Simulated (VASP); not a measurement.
# K8Au8F31 (a cell with a defect) in VASP: single point with LDA

Aim: the single point of K8Au8F31 (a cell with a defect) with LDA.

Program: VASP 6.6.1. These are calculated values, not measurements. Logs are shortened: lines on timing, memory, paths and dates and some standing lists are left out, and cuts for length are marked.

**1. The cell of the first run**

The cell holds a defect, 47 atoms: a = 8.199 Å, b = 8.199 Å, c = 11.128 Å, α = 90.00°, β = 90.00°, γ = 90.00°.

**2. Single point, LDA, collinear spin**

INCAR reads:

```
ALGO = Normal
EDIFF = 1E-6
ENCUT = 520
GGA = CA
ISIF = 2
ISMEAR = -1
ISPIN = 2
LASPH = True
LCHARG = False
LMAXMIX = 4
LORBIT = 11
LREAL = Auto
LWAVE = False
MAGMOM = 0 0 0 0 0 0 0 0 0.36 0 0 0 0 0 0.09 0 0.19 0 0 0 0.11 0 0 0 0 0 0 0 0 0 0 0.15 0 0 0 0 0 0.01 0 0 0 0.01 0 0 0 0 0
NBANDS = 222
NELM = 150
NUPDOWN = 1.0
PREC = Accurate
SIGMA = 0.01
```

KPOINTS reads:

```
k-points
0
Gamma
  1 1 1
```

POSCAR reads:

```
K8Au8F31
1.0
    5.7973984600      5.7973984600      0.0000000000
   -5.7973984600      5.7973984600      0.0000000000
    0.0000000000      0.0000000000     11.1277628900
K Au F
8 8 31
Direct
    0.0007345556      0.0033010663      0.7483186892
   -0.0015772431      0.5019503098      0.2497413106
    0.5030410568     -0.0049633982      0.2516086196
    0.4960392033      0.4965170139      0.7489641094
   -0.0016774726     -0.0039091051      0.2497181038
    0.0006898561      0.4947344841      0.7483179290
    0.4959348434      0.0015816032      0.7489568555
    0.5030596635      0.5030736516      0.2516162030
    0.2557841162      0.2490130973      0.4852912375
    0.2503019115      0.7490614428     -0.0006619891
    0.7468040448      0.2490251560      0.0035376810
    0.7510214109      0.7490407655      0.5029534628
    0.2509198500      0.2490501582      0.0036696876
    0.2515331712      0.7491086896      0.4986603360
    0.7559466214      0.2490279188      0.5078026352
    0.7480705374      0.7490572722     -0.0020495824
    0.0301710762      0.2490298557      0.6133976567
    0.0821148671      0.7490410056      0.1185394618
    0.5817559603      0.2490453590      0.1261524575
    0.5832792147      0.7490920557      0.6224987104
    0.0896974885      0.2489545954      0.3613984041
    0.0840163765      0.7490485737      0.8790254063
    0.5774010616      0.2490289224      0.8847738565
    0.5842990674      0.7490355585      0.3820943476
    0.4180241023      0.7490800995      0.8797238278
    0.9121870117      0.2490079661      0.8828001688
    0.9180750647      0.7490063929      0.3827540207
    0.2491627472      0.4153187474      0.8829995673
    0.2527035495      0.9146894935      0.3772853776
    0.7525627018      0.4154139626      0.3865586534
    0.7476637150      0.9163606532      0.8782961216
    0.4478062718      0.2491226372      0.5860814841
    0.4171556236      0.7490688484      0.1201550988
    0.9157880022      0.2490222814      0.1220554526
    0.9179188435      0.7490699437      0.6226164446
    0.2534272126      0.4157767181      0.1240898144
    0.2508426362      0.9158303711      0.6187894503
    0.7450859616      0.4194081479      0.6249465268
    0.7480982765      0.9162572317      0.1183622313
    0.2533961624      0.0823801638      0.1241352619
    0.2508560590      0.5827091051      0.6190343306
    0.7450794920      0.0788807208      0.6251352607
    0.7481395849      0.5819697796      0.1184497718
    0.2491437229      0.0827271861      0.8830419927
    0.2527244374      0.5832861247      0.3774572112
    0.7525366767      0.0824292312      0.3867095178
    0.7476869717      0.5816618003      0.8783623104
```

Potentials or basis: VASP PAW LDA potentials, release 64 (K_sv, Au, F).

The run is started by

```console
$ cat potpaw_LDA.64/K_sv/POTCAR potpaw_LDA.64/Au/POTCAR potpaw_LDA.64/F/POTCAR > POTCAR
$ mpirun -np 1 vasp_gam > vasp.out
```

OUTCAR:

```text
EDIFF = 1E-6
   ENCUT = 520
   GGA = CA
   ISIF = 2
   ISMEAR = -1
   ISPIN = 2
   LASPH = True
   LORBIT = 11
   LREAL = Auto
   NELM = 150
   NUPDOWN = 1.0
   PREC = Accurate

 ion  position               nearest neighbor table
   1  0.001  0.003  0.748-  17 2.52  42 2.58  35 2.60  37 2.61  44 2.61  26 2.61  31 2.63  22 2.63

   2  0.998  0.502  0.250-  21 2.53  18 2.59  27 2.59  43 2.60  34 2.60  45 2.61  36 2.61  30 2.62

   3  0.503  0.995  0.252-  29 2.57  24 2.57  39 2.58  33 2.59  19 2.59  40 2.59  46 2.64
   4  0.496  0.497  0.749-  38 2.54  41 2.58  28 2.60  20 2.60  25 2.61  47 2.61  23 2.62  32 2.75

   5  0.998  0.996  0.250-  21 2.53  18 2.59  27 2.59  39 2.60  34 2.60  29 2.61  40 2.61  46 2.62

   6  0.001  0.495  0.748-  17 2.52  38 2.58  35 2.60  41 2.61  28 2.61  26 2.61  47 2.63  22 2.63

   7  0.496  0.002  0.749-  42 2.54  37 2.57  44 2.60  20 2.60  25 2.61  31 2.61  23 2.62  32 2.75

   8  0.503  0.503  0.252-  45 2.57  24 2.57  43 2.58  19 2.59  33 2.59  36 2.59  30 2.64
   9  0.256  0.249  0.485-  32 1.93  21 1.94  17 2.34
  10  0.250  0.749  0.999-  22 1.91  18 1.91  25 1.91  33 1.92
  11  0.747  0.249  0.004-  26 1.91  34 1.91  23 1.92  19 1.92
  12  0.751  0.749  0.503-  35 1.91  20 1.91  27 1.91  24 1.92
  13  0.251  0.249  0.004-  44 1.91  28 1.91  36 1.91  40 1.91
  14  0.252  0.749  0.499-  37 1.91  41 1.91  29 1.92  45 1.92
  15  0.756  0.249  0.508-  38 1.91  42 1.91  30 1.92  46 1.92  17 2.54  32 2.67
  16  0.748  0.749  0.998-  31 1.91  47 1.91  39 1.92  43 1.92
  17  0.030  0.249  0.613-   9 2.34   6 2.52   1 2.52  15 2.54
  18  0.082  0.749  0.119-  10 1.91   5 2.59   2 2.59
  19  0.582  0.249  0.126-  11 1.92   3 2.59   8 2.59
  20  0.583  0.749  0.622-  12 1.91   7 2.60   4 2.60
  21  0.090  0.249  0.361-   9 1.94   5 2.53   2 2.53
  22  0.084  0.749  0.879-  10 1.91   1 2.63   6 2.63
  23  0.577  0.249  0.885-  11 1.92   4 2.62   7 2.62
  24  0.584  0.749  0.382-  12 1.92   8 2.57   3 2.57
  25  0.418  0.749  0.880-  10 1.91   7 2.61   4 2.61
  26  0.912  0.249  0.883-  11 1.91   1 2.61   6 2.61
  27  0.918  0.749  0.383-  12 1.91   2 2.59   5 2.59
  28  0.249  0.415  0.883-  13 1.91   4 2.60   6 2.61
  29  0.253  0.915  0.377-  14 1.92   3 2.57   5 2.61
  30  0.753  0.415  0.387-  15 1.92   2 2.62   8 2.64
  31  0.748  0.916  0.878-  16 1.91   7 2.61   1 2.63
  32  0.448  0.249  0.586-   9 1.93  15 2.67   4 2.75   7 2.75
  33  0.417  0.749  0.120-  10 1.92   3 2.59   8 2.59
  34  0.916  0.249  0.122-  11 1.91   5 2.60   2 2.60
  35  0.918  0.749  0.623-  12 1.91   1 2.60   6 2.60
  36  0.253  0.416  0.124-  13 1.91   8 2.59   2 2.61
  37  0.251  0.916  0.619-  14 1.91   7 2.57   1 2.61
  38  0.745  0.419  0.625-  15 1.91   4 2.54   6 2.58
  39  0.748  0.916  0.118-  16 1.92   3 2.58   5 2.60
  40  0.253  0.082  0.124-  13 1.91   3 2.59   5 2.61
  41  0.251  0.583  0.619-  14 1.91   4 2.58   6 2.61
  42  0.745  0.079  0.625-  15 1.91   7 2.54   1 2.58
  43  0.748  0.582  0.118-  16 1.92   8 2.58   2 2.60
  44  0.249  0.083  0.883-  13 1.91   7 2.60   1 2.61
  45  0.253  0.583  0.377-  14 1.92   8 2.57   2 2.61
  46  0.753  0.082  0.387-  15 1.92   5 2.62   3 2.64
  47  0.748  0.582  0.878-  16 1.91   4 2.61   6 2.63

  LATTYP: Found a simple tetragonal cell.
 ALAT       =     8.1987595286
 C/A-ratio  =     1.3572495755

  Lattice vectors:

 A1 = (   5.7973984600,   5.7973984600,   0.0000000000)
 A2 = (  -5.7973984600,   5.7973984600,   0.0000000000)
 A3 = (   0.0000000000,   0.0000000000,  11.1277628900)

Analysis of symmetry for initial positions (statically):
=====================================================================
 Subroutine PRICEL returns:
 Original cell was already a primitive cell.

 Routine SETGRP: Setting up the symmetry group for a
 simple tetragonal supercell.

 Subroutine GETGRP returns: Found  1 space group operations
 (whereof  1 operations were pure point group operations)
 out of a pool of 16 trial point group operations.

The static configuration has the point symmetry C_1 .

Analysis of symmetry for dynamics (positions and initial velocities):
=====================================================================
 Subroutine PRICEL returns:
 Original cell was already a primitive cell.

 Routine SETGRP: Setting up the symmetry group for a
 simple tetragonal supercell.

 Subroutine GETGRP returns: Found  1 space group operations
 (whereof  1 operations were pure point group operations)
[... 169 lines left out ...]
   ions per type =               8   8  31
   NGX,Y,Z   is equivalent  to a cutoff of  12.98, 12.98, 12.55 a.u.
   NGXF,Y,Z  is equivalent  to a cutoff of  25.95, 25.95, 25.10 a.u.
 SYSTEM =  unknown system
   PREC   = accura    normal or accurate (medium, high low for compatibility)
   ISTART =      0    job   : 0-new  1-cont  2-samecut
   ICHARG =      2    charge: 1-file 2-atom 10-const
   ISPIN  =      2    spin polarized calculation?
   LNONCOLLINEAR =      F non collinear calculations
   LSORBIT =      F    spin-orbit coupling
   LASPH  =      T    aspherical Exc in radial PAW
   ENCUT  =  520.0 eV  38.22 Ry    6.18 a.u.  15.24 15.24 20.69*2*pi/ulx,y,z
   NELM   =    150;   NELMIN=  2; NELMDL= -5     # of ELM steps
   EDIFF  = 0.1E-05   stopping-criterion for ELM
   LREAL  =      T    real-space projection
   EDIFFG = 0.1E-04   stopping-criterion for IOM
   NSW    =      0    number of steps for IOM
   IBRION =     -1    ionic relax: 0-MD 1-quasi-New 2-CG
   NFREE  =      0    steps in history (QN), initial steepest desc. (CG)
   ISIF   =      2    stress and relaxation
   ISYM   =      2    0-nonsym 1-usesym 2-fastsym
   POTIM  = 0.5000    time-step for ionic-motion
   TEBEG  =    0.0;   TEEND  =   0.0 temperature during run
   PSTRESS=    0.0 pullay stress
   NELECT =     377.0000    total number of electrons
   NUPDOWN=       1.0000    fix difference up-down
   EMIN   =  10.00;   EMAX   =-10.00  energy-range for DOS
   EFERMI =   0.00;   METHOD = LEGACY
   ISMEAR =    -1;   SIGMA  =   0.01  broadening in eV -4-tet -1-fermi 0-gaus
   EFERMI_NEDOS =   21; number of points for ismear=-14 and -15
   IALGO  =     38    algorithm
   IMIX   =      4    mixing-type and parameters
     AMIX     =   0.40;   BMIX     =  1.00
     AMIX_MAG =   1.60;   BMIX_MAG =  1.00
  volume/ion in A,a.u.               =      15.91       107.40
  Fermi-wavevector in a.u.,A,eV,Ry     =   1.302828  2.461989 23.094011  1.697362
  Thomas-Fermi vector in A             =   2.433871
   LORBIT       =     11    0 simple, 1 ext, 2 COOP (PROOUT), +10 PAW based schemes
   GGA     = CA    functional components
   LHFCALC =     F    Hartree Fock is set to
   AEXX    =    0.0000 exact exchange contribution
   IVDW    =     0    specifies the selected vdW correction
   LEPSILON=     F    determine dielectric tensor
   LRPA    =     F    only Hartree local field effects (RPA)
 spin polarized calculation
  energy-cutoff  :      520.00
  volume of cell :      748.00
 maximum number of plane-waves:     10079
 NGX is ok and might be reduce to    64
   NGX = 31   NGY = 31   NGZ = 41

 number of electron     376.9999983 magnetization       0.9999994

 Free energy of the ion-electron system (eV)
  ---------------------------------------------------
  ext. energy  EPLUGINS =         0.00000000
  ---------------------------------------------------
  free energy    TOTEN  =      -198.01302571 eV

  energy without entropy =     -198.01302571  energy(sigma->0) =     -198.01302571

 E-fermi :  -0.4257     XC(G=0):  -9.7656

 val. band max:       -0.6506210485   @ k =   0.0000   0.0000   0.0000
 cond. band min:      -0.2003742959   @ k =   0.0000   0.0000   0.0000
 fundamental gap:      0.4502467525
 Fermi energy:        -0.3947315518

 spin component 1

 k-point     1 :       0.0000    0.0000    0.0000
  band No.  band energies     occupation
      1     -27.2610      1.00000
      2     -27.2362      1.00000
      3     -26.8622      1.00000
      4     -26.8362      1.00000
      5     -26.8062      1.00000
      6     -26.7743      1.00000
[... 192 lines left out ...]
    199       5.1454      0.00000
    200       5.6893      0.00000
 Fermi energy:        -0.4257224790

 spin component 2

 k-point     1 :       0.0000    0.0000    0.0000
  band No.  band energies     occupation
      1     -27.2603      1.00000
      2     -27.2355      1.00000
      3     -26.8621      1.00000
      4     -26.8362      1.00000
      5     -26.8057      1.00000
      6     -26.7740      1.00000
[... 192 lines left out ...]
    199       5.1982      0.00000
    200       5.7199      0.00000
 [bands above 200 left out]

------------------------ aborting loop because EDIFF is reached ----------------------------------------

  FORCE on cell =-STRESS in cart. coord.  units (eV):
  Direction    XX          YY          ZZ          XY          YZ          ZX
  --------------------------------------------------------------------------------------
  -------------------------------------------------------------------------------------
  Total        0.9529559      0.9341995      3.2077644     -0.1642607      1.0651777      1.0593646
  in kB        2.0411703      2.0009952      6.8708250     -0.3518358      2.2815421      2.2690907
  external PRESSURE =       3.6376635 kB  Pullay stress =       0.0000000 kB

 VOLUME and BASIS-vectors are now :
 -----------------------------------------------------------------------------
  energy-cutoff  :      520.00
  volume of cell :      748.00
      direct lattice vectors                 reciprocal lattice vectors
     5.797398460  5.797398460  0.000000000     0.086245581  0.086245581  0.000000000
    -5.797398460  5.797398460  0.000000000    -0.086245581  0.086245581  0.000000000
     0.000000000  0.000000000 11.127762890     0.000000000  0.000000000  0.089865322

 POSITION                                       TOTAL-FORCE (eV/Angst)
 -----------------------------------------------------------------------------------
     -0.01488      0.02340      8.32711         0.002273     -0.049143      0.036982
      2.87825      8.69826      2.77906         0.009039     -0.066835      0.026013
     -2.85229      8.68495      2.79984         0.059173      0.044869     -0.023562
     -0.00277      5.75424      8.33430         0.064615     -0.021336     -0.031876
      0.01294     11.56241      2.77880        -0.065851      0.012697      0.022627
     -2.86417      2.87217      8.32710        -0.051561      0.006207      0.037220
[... 39 lines left out ...]
      3.88488      4.84063      4.30321         0.143481     -0.159254     -0.202764
      0.96251      7.70676      9.77421         0.094980     -0.081499     -0.107203
 -----------------------------------------------------------------------------------
    total drift:                               -0.006387      0.032769      0.001048

  FREE ENERGIE OF THE ION-ELECTRON SYSTEM (eV)
  ---------------------------------------------------
  free  energy   TOTEN  =      -198.0130257058 eV

  energy  without entropy=     -198.0130257057  energy(sigma->0) =     -198.01302571

 total charge

# of ion       s       p       d       tot
------------------------------------------
    1        1.955   5.579   0.034   7.568
    2        1.955   5.579   0.033   7.568
    3        1.954   5.575   0.032   7.561
    4        1.954   5.577   0.032   7.563
    5        1.955   5.579   0.033   7.567
    6        1.955   5.579   0.034   7.568
[... 39 lines left out ...]
   46        1.731   4.304   0.000   6.035
   47        1.732   4.300   0.000   6.032
--------------------------------------------------
tot         73.870 181.723  68.612 324.205

 magnetization (x)

# of ion       s       p       d       tot
------------------------------------------
    1        0.000   0.000  -0.000   0.000
    2       -0.000   0.000   0.000   0.000
    3        0.000   0.000   0.000   0.001
    4        0.000  -0.000  -0.000  -0.000
    5       -0.000   0.000   0.000   0.000
    6        0.000   0.000  -0.000   0.000
[... 39 lines left out ...]
   46        0.000   0.000   0.000   0.000
   47        0.000   0.000   0.000   0.000
--------------------------------------------------
tot          0.107   0.360   0.391   0.859
```

Run time: 8.6 min. Hardware: 1 thread of Intel Xeon Platinum 8259CL at 2.50GHz (Skylake/Cascade Lake), shared host; peak memory 0.64 GiB.

Results:

```
Free energy                                           : -198.0130 eV
Pressure                                              : 0.4 GPa
Largest force                                         : 1.360 eV/Å
Net moment                                            : 1.00 μB per cell
Site moments                                          : K +0.00, -0.00 (each value once); Au +0.47, +0.00, +0.01, +0.02 (each value once); F +0.22, +0.00, +0.04, +0.01, -0.00 (each value once) μB
Valence electrons inside the program's atomic spheres : K 7.57, 7.56 (each value once); Au 9.46, 9.60 (each value once); F 5.98, 6.04, 6.03 (each value once)
```

Forces in eV/Å, atoms in the order of the input:
```
K    0.002 -0.049  0.037
K    0.009 -0.067  0.026
K    0.059  0.045 -0.024
K    0.065 -0.021 -0.032
K   -0.066  0.013  0.023
K   -0.052  0.006  0.037
K   -0.022  0.068 -0.034
K    0.041  0.058 -0.026
Au  -0.625 -0.625  0.340
Au   0.008  0.004 -0.005
Au  -0.021 -0.022 -0.003
Au  -0.007 -0.006  0.005
Au  -0.004 -0.004 -0.024
Au  -0.003 -0.004  0.077
Au  -0.160 -0.163 -0.430
Au   0.000 -0.001 -0.001
F    0.859  0.859 -0.612
F   -0.084 -0.084  0.113
F   -0.089 -0.088  0.108
F   -0.101 -0.102  0.101
F   -0.133 -0.134  0.028
F   -0.089 -0.086 -0.122
F   -0.076 -0.073 -0.080
F   -0.110 -0.107 -0.117
F    0.080  0.082 -0.103
F    0.094  0.097 -0.117
F    0.107  0.109 -0.113
F   -0.096  0.082 -0.102
F   -0.129  0.176 -0.050
F   -0.158  0.146 -0.205
F   -0.082  0.093 -0.108
F   -0.057 -0.055  0.553
F    0.084  0.087  0.121
F    0.088  0.091  0.093
F    0.108  0.108  0.114
F   -0.080  0.107  0.124
F   -0.098  0.079  0.023
F   -0.133  0.182  0.240
F   -0.089  0.083  0.110
F    0.106 -0.082  0.122
F    0.080 -0.100  0.021
F    0.184 -0.135  0.241
F    0.086 -0.092  0.110
F    0.086 -0.099 -0.103
F    0.179 -0.132 -0.048
F    0.143 -0.159 -0.203
F    0.095 -0.081 -0.107
```

Caveat: the k points lie up to 0.77 Å⁻¹ apart; spin-orbit coupling is left out, which moves the levels of the heavy elements; the total moment is fixed, so each spin has its own Fermi level and the state may be an excited one.
